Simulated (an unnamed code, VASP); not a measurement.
**BaS in two plane-wave programs**

Aim: how closely do two programs agree when they are given the same cell, functional and k mesh? The cell is taken from a series of VASP runs on this material, whose earlier steps may have relaxed, scaled or displaced it; both programs get it as it stands.

Main program and level: unnamed code; plane waves, with VASP 6.6.1 beside it; relaxation of cell and atoms at PBEsol, spin-orbit coupling.

### 1. Set-up

Symmetry: Fm-3m, No. 225, cubic system. The conventional cell has a = 6.388 Å, b = 6.388 Å, c = 6.388 Å, α = 90.00°, β = 90.00°, γ = 90.00°. Nearest to Ba lie 6 S at 3.19 Å. Nearest to S lie 6 Ba at 3.19 Å. Farther neighbours and most contacts between anions are not listed.

### 2. The unnamed code: relaxation of cell and atoms, PBEsol, spin-orbit coupling

The unnamed code runs on its fully relativistic PAW (standard-fr) files.

The relaxed volume is the usual yardstick between codes: its relative difference is about their pressure difference at one cell divided by the bulk modulus.

The input, input.yaml:

```yaml
crystal:
  lattice:
    - [0.0, 3.19375, 3.19375]
    - [3.19375, 0.0, 3.19375]
    - [3.19375, 3.19375, 0.0]
  atoms:
    - { symbol: Ba, position: [0.0, 0.0, 0.0] }
    - { symbol: S, position: [0.5, 0.5, 0.5] }
hamiltonian:
  xc: pbesol
  pseudopotentials: { kind: paw_fr }
magnetization:
  noncollinear: true
  spin_orbit: true
kpoints:
  mp_grid: { grid: [6, 6, 6] }
scf:
  occupations: { method: gaussian, width: 0.03 }
relax:
  f_tol: 0.01
  max_steps: 60
  cell: { stress_tol: 0.05 }
output:
  forces: true
  stress: true
  write_density: true
  write_potential: true
  elf: true
  volumetric_format: npy
```

Command:

```sh
$ dft run input.yaml --threads 4 --pin off --max-ram 9216MiB --backend cpu --events-out ev --progress --plain --runs-dir out
```

Numbers of over 12 decimals in the logs are rounded to 6 here.

Output:

```text
Engine: dft, x86_64-unknown-linux-gnu
Pseudopotentials: kind: paw_fr
Pseudopotential: Ba, paw_fr, valence charge 10, recommended cutoff 420 eV (normal), Ba.paw#standard-fr
Pseudopotential: S, paw_fr, valence charge 6, recommended cutoff 420 eV (normal), S.paw#standard-fr
Functional definition: PBEsol
  exchange = pbesol_x
  correlation = pbesol_c
non-collinear run that drives no moment, with spin-orbit: no starting moment large enough to seed its density (crystal.atoms[].spin), no starting occupations that ask for one, no magnetisation constraint and no magnetic field, so the semilocal B_xc is pinned to zero
Crystal: 2 atoms, lattice volume = 65.153 Å³
Basis set: ecut = 420 eV, 1243 PW (Γ), exchange–correlation on 64×64×64 points (8 copies of the dense FFT grid, shifted against one another)
Bands: 24, of which v1, the nominal top of the filled ones, is band 16 counted from 1 (15 counted from 0)
Symmetry: 48 space group operations + 48 with time reversal
Magnetic group: BNS 225.117 (UNI 1619), of the structure as read, at distance tolerance 4.0e-5 Å
k-points: 16 of 216
Projection manifold: j_resolved (fully-relativistic pseudo-atomic orbitals)
Non-local potential: Ba, projectors of the file, l = 0: 3, l = 1: 4, l = 2: 4, l = 3: 4
Non-local potential: S, projectors of the file, l = 0: 2, l = 1: 4, l = 2: 4
PAW form: soft (Blöchl's): semilocal exchange-correlation on the pseudo side does not see the compensation charge
PAW frozen core: Ba, regenerated for the run's functional, and the local potential with it (the file was generated under x = pbe(κ = 0.804, μ = 0.219515), c = pbe(β = 0.066725))
PAW frozen core: S, regenerated for the run's functional, and the local potential with it (the file was generated under x = pbe(κ = 0.804, μ = 0.219515), c = pbe(β = 0.066725))
PAW one-centre angular grid: Ba, 194 points (default); XC on 64 Gauss nodes
PAW one-centre angular grid: S, 110 points (default); XC on 64 Gauss nodes
Initial density: superposition of atomic densities (chi_scale 0.1, normalization cell, long waves kept (reshape's long-wave potential 0.00 eV rms))
Initial wavefunctions: pseudopotential atomic-orbital guess
Functional: x = pbesol(κ = 0.804, μ = 0.123457), c = pbesol(β = 0.046)
SCF iter   1: F=—  HF=-6756.619387 eV  |F-HF|=—  |Δ(HF+E_count)|=         —  Δρ=2.29e-2  dr2=5.67e-1  dr2_m=0.00e0 (ungated)  ethr=3.10e-3  |M|=0.00e0 ∫|m|=0.00e0 μB  |m|>n=0.0e0 m-floor=0.0e0 τ_xc=0.0e0  β_m=0.30  ⟨swp⟩=11.4  Hψ=1323  notcnv=0
preconditioner: auto → none  [insulator: Δε(μ)=1.636 eV  Ē_g=11.860 eV  σ=0.030 eV  W_gap=1.00  n_scr=14 (ndim 8)  ℏωp=17.2 eV  f_vac=0.000  D(μ)=0.00/eV (n_scr^D=0)  ε∞_Penn≈3.1]
SCF iter   2: F=—  HF=-6756.479503 eV  |F-HF|=—  |Δ(HF+E_count)|=   1.40e-1  Δρ=1.23e-2  dr2=1.52e-1  dr2_m=0.00e0 (ungated)  ethr=3.10e-3  |M|=0.00e0 ∫|m|=0.00e0 μB  |m|>n=0.0e0 m-floor=0.0e0 τ_xc=0.0e0  β_m=0.42  ⟨swp⟩=4.0  Hψ=424  notcnv=0  defer=50
SCF iter   3: F=—  HF=-6756.460369 eV  |F-HF|=—  |Δ(HF+E_count)|=   1.91e-2  Δρ=5.14e-3  dr2=1.97e-2  dr2_m=0.00e0 (ungated)  ethr=9.52e-4  |M|=0.00e0 ∫|m|=0.00e0 μB  |m|>n=0.0e0 m-floor=0.0e0 τ_xc=0.0e0  β_m=0.50  ⟨swp⟩=3.5  Hψ=318  notcnv=0  defer=50
SCF iter   4: F=—  HF=-6756.465027 eV  |F-HF|=—  |Δ(HF+E_count)|=   4.66e-3  Δρ=1.16e-3  dr2=9.45e-4  dr2_m=0.00e0 (ungated)  ethr=1.23e-4  |M|=0.00e0 ∫|m|=0.00e0 μB  |m|>n=0.0e0 m-floor=0.0e0 τ_xc=0.0e0  β_m=0.61  ⟨swp⟩=2.9  Hψ=307  notcnv=0  defer=50
SCF iter   5: F=—  HF=-6756.465500 eV  |F-HF|=—  |Δ(HF+E_count)|=   4.73e-4  Δρ=1.09e-4  dr2=3.63e-6  dr2_m=0.00e0 (ungated)  ethr=5.91e-6  |M|=0.00e0 ∫|m|=0.00e0 μB  |m|>n=0.0e0 m-floor=0.0e0 τ_xc=0.0e0  β_m=0.80  ⟨swp⟩=3.0  Hψ=328  notcnv=0  defer=50
SCF iter   6: F=—  HF=-6756.465504 eV  |F-HF|=—  |Δ(HF+E_count)|=   3.87e-6  Δρ=1.08e-5  dr2=6.87e-8  dr2_m=0.00e0 (ungated)  ethr=6.25e-10  |M|=0.00e0 ∫|m|=0.00e0 μB  |m|>n=0.0e0 m-floor=0.0e0 τ_xc=0.0e0  β_m=0.89  ⟨swp⟩=6.9  Hψ=1244  notcnv=0
SCF iter   7: F=-6756.465504 eV  HF=-6756.465504 eV  |F-HF|=4.51e-10  |Δ(HF+E_count)|=   9.85e-8  Δρ=1.21e-6  dr2=1.77e-9  dr2_m=0.00e0 (ungated)  ethr=4.30e-10  |M|=0.00e0 ∫|m|=0.00e0 μB  |m|>n=0.0e0 m-floor=0.0e0 τ_xc=0.0e0  ⟨swp⟩=5.2  Hψ=1055  notcnv=0
SCF 1 converged in 7 iterations: F = -6756.465504 eV  dr2 = 1.77e-9
  greatest PAW one-centre occupation: 0.955 electrons in one spin orbital (limit 2), on the Ba atom at site 0 (counted from 0), in its partial waves of l = 0
relax step   1: F+E_penalty+E_count = -6756.46550376 eV  Δ(F+E_penalty+E_count) = +0.000e0 eV  max|allowed force component| = 1.939e-30 eV/Å  Δτ_max = 0.0000 Å  P = -1.160 GPa  Ω = 65.153 Å³  (7 SCF iters, dr2 threshold 1.00e-7 eV, accepted)
[...]
relax step   2: F+E_penalty+E_count = -6756.47124281 eV  Δ(F+E_penalty+E_count) = -5.739e-3 eV  max|allowed force component| = 1.257e-30 eV/Å  Δτ_max = 0.0000 Å  P = +0.379 GPa  Ω = 62.946 Å³  energy of the carried Pulay correction = +2.618e-5 eV  (5 SCF iters, dr2 threshold 2.00e-7 eV, accepted)
[...]
relax step   3: F+E_penalty+E_count = -6756.47182966 eV  Δ(F+E_penalty+E_count) = -5.869e-4 eV  max|allowed force component| = 8.710e-31 eV/Å  Δτ_max = 0.0000 Å  P = -0.018 GPa  Ω = 63.476 Å³  energy of the carried Pulay correction = +1.981e-5 eV  (4 SCF iters, dr2 threshold 2.00e-7 eV, accepted)
[...]
relax step   4: F+E_penalty+E_count = -6756.47181113 eV  Δ(F+E_penalty+E_count) = +1.853e-5 eV  max|allowed force component| = 8.710e-31 eV/Å  Δτ_max = 0.0000 Å  P = -0.018 GPa  Ω = 63.476 Å³  stress off target by 1.77e-2 GPa  SCF on the basis re-selected at this cell (its energy is not comparable with the rows above)  (4 SCF iters)
basis re-selected at this cell: Δ(F+E_penalty+E_count) = +1.853e-5 eV, ΔP = +0.000 GPa vs the last step (what re-selecting the basis moved, of the pressure what is left beyond the Pulay correction that the steps carried, after the strain that the cell walked since its last selection, with what the two solves' SCF thresholds leave and, on support functions, any second-order correction that the steps lacked; it is no measure of the basis error at this ecutwfc). The dense FFT grid was sized anew with the basis: this SCF ran on 30×30×30 points, the steps before it on 32×32×32, so part of this shift can come from that change (see relax.cell in the input reference). [rest of the remark cut]
SCF converged after 4 iterations
Magnetization: |M| = 0.0000 μB,  M = (+0.0000, +0.0000, +0.0000) μB
Absolute magnetization: 0.0000 μB (∫|m|)
  site 0: m = (+0.0000, +0.0000, +0.0000) μB, |m| = 0.0000 μB  (R = 1.31 Å)
  site 1: m = (+0.0000, +0.0000, +0.0000) μB, |m| = 0.0000 μB  (R = 1.31 Å)
Free energy (F): -6756.471811 eV
Harris-Foulkes:  -6756.471811 eV  (|F-HF|=9.09e-13)
Internal energy: -6756.471811 eV  (E = F + TS)
E sigma→0 (E₀):  -6756.471811 eV
Fermi energy:    6.967331 eV
--- Per-component energies (eV) ---
  E_band       = -48.372958
  E_kinetic    = 276.623952
  E_local      = -393.061517  (includes V_loc(G=0)·N_el)
  E_nonlocal   = 86.709516
  E_hartree    = 124.018131
  E_xc         = -264.184345
  E_vxc        = -224.476962  (∫ρ·V_xc dr)
  E_paw        = -5729.131481  (= ΣΔE_a)
  E_vpaw       = -42.204241  (= ΣTr[D̂ρ^β])
  E_aug_tail   = -0.000000  (compensation charges beyond the density's cutoff)
  E_ewald      = -857.660356
  E_core_change = 0.214290  (= ΣΔE_core)
  E_smearing   = -0.000000  (= −TS)
  E_closure    = 0.000000  (closes the sum)
  Σ components = -6756.471811   (vs F -6756.471811, Δ=0.00e0)
--- Forces (eV/Å), atoms counted from 1 ---
  atom   1  Ba     0.00000000    -0.00000000    -0.00000000
  atom   2  S      0.00000000    -0.00000000    -0.00000000
  max |Σ_I F_I| component: 3.52e-30 eV/Å
--- Stress (GPa, compression-positive) ---
       -0.017690      -0.000000      -0.000000
       -0.000000      -0.017690      -0.000000
       -0.000000      -0.000000      -0.017690
  P = ⅓ Tr σ = -0.0177 GPa (-0.177 kbar)
--- Band table (eV; the first three rows and the last of 16) ---
  k-point 0: bands = [... 12 lower, 5.9721, 5.9721, 5.9721, 5.9721, 9.5563, 9.5563, 9.7900, 9.7900, ... 4 higher]
  k-point 1: bands = [... 12 lower, 5.5563, 5.5563, 5.6217, 5.6217, 9.7959, 9.7959, 10.1975, 10.1975, ... 4 higher]
  k-point 2: bands = [... 12 lower, 5.0408, 5.0408, 5.0836, 5.0836, 10.3001, 10.3001, 11.2905, 11.2905, ... 4 higher]
  k-point 15: bands = [... 12 lower, 5.4444, 5.4444, 5.6363, 5.6363, 9.0598, 9.0598, 11.3991, 11.3991, ... 4 higher]
--- Relaxed structure (3 steps of the walk, 3 accepted, 1 SCFs on fresh bases) ---
  F+E_penalty+E_count = -6756.47181113 eV   max|allowed force component| = 8.710e-31 eV/Å   (the final SCF, on the basis selected at the relaxed cell)
  cell:  # Å, volume = 63.4757 Å³
    - [0, 3.166109, 3.166109]
    - [3.166109, 0, 3.166109]
    - [3.166109, 3.166109, 0]
  atoms:
    - { symbol: Ba, position: [0, 0, 0] }
    - { symbol: S, position: [0.5, 0.5, 0.5] }
```

It took 4.8 s on 4 threads of Intel Xeon 6975P-C (Granite Rapids), shared host; peak memory 0.62 GiB.

(Part 1 of 2 ends here.)

[Lines on the potential files, build, host, timing and source positions are cut from VASP's logs without a mark.]

[Logs are printed without paths, hosts, clocks, repeated set-up lines and the standing remarks that a program may print on its own settings, such as how far it seeks lower states.]

[Hosts, paths, dates, database ids (printed as entryN), source tags and the programs' standing remarks are cut or masked in the printed files.]
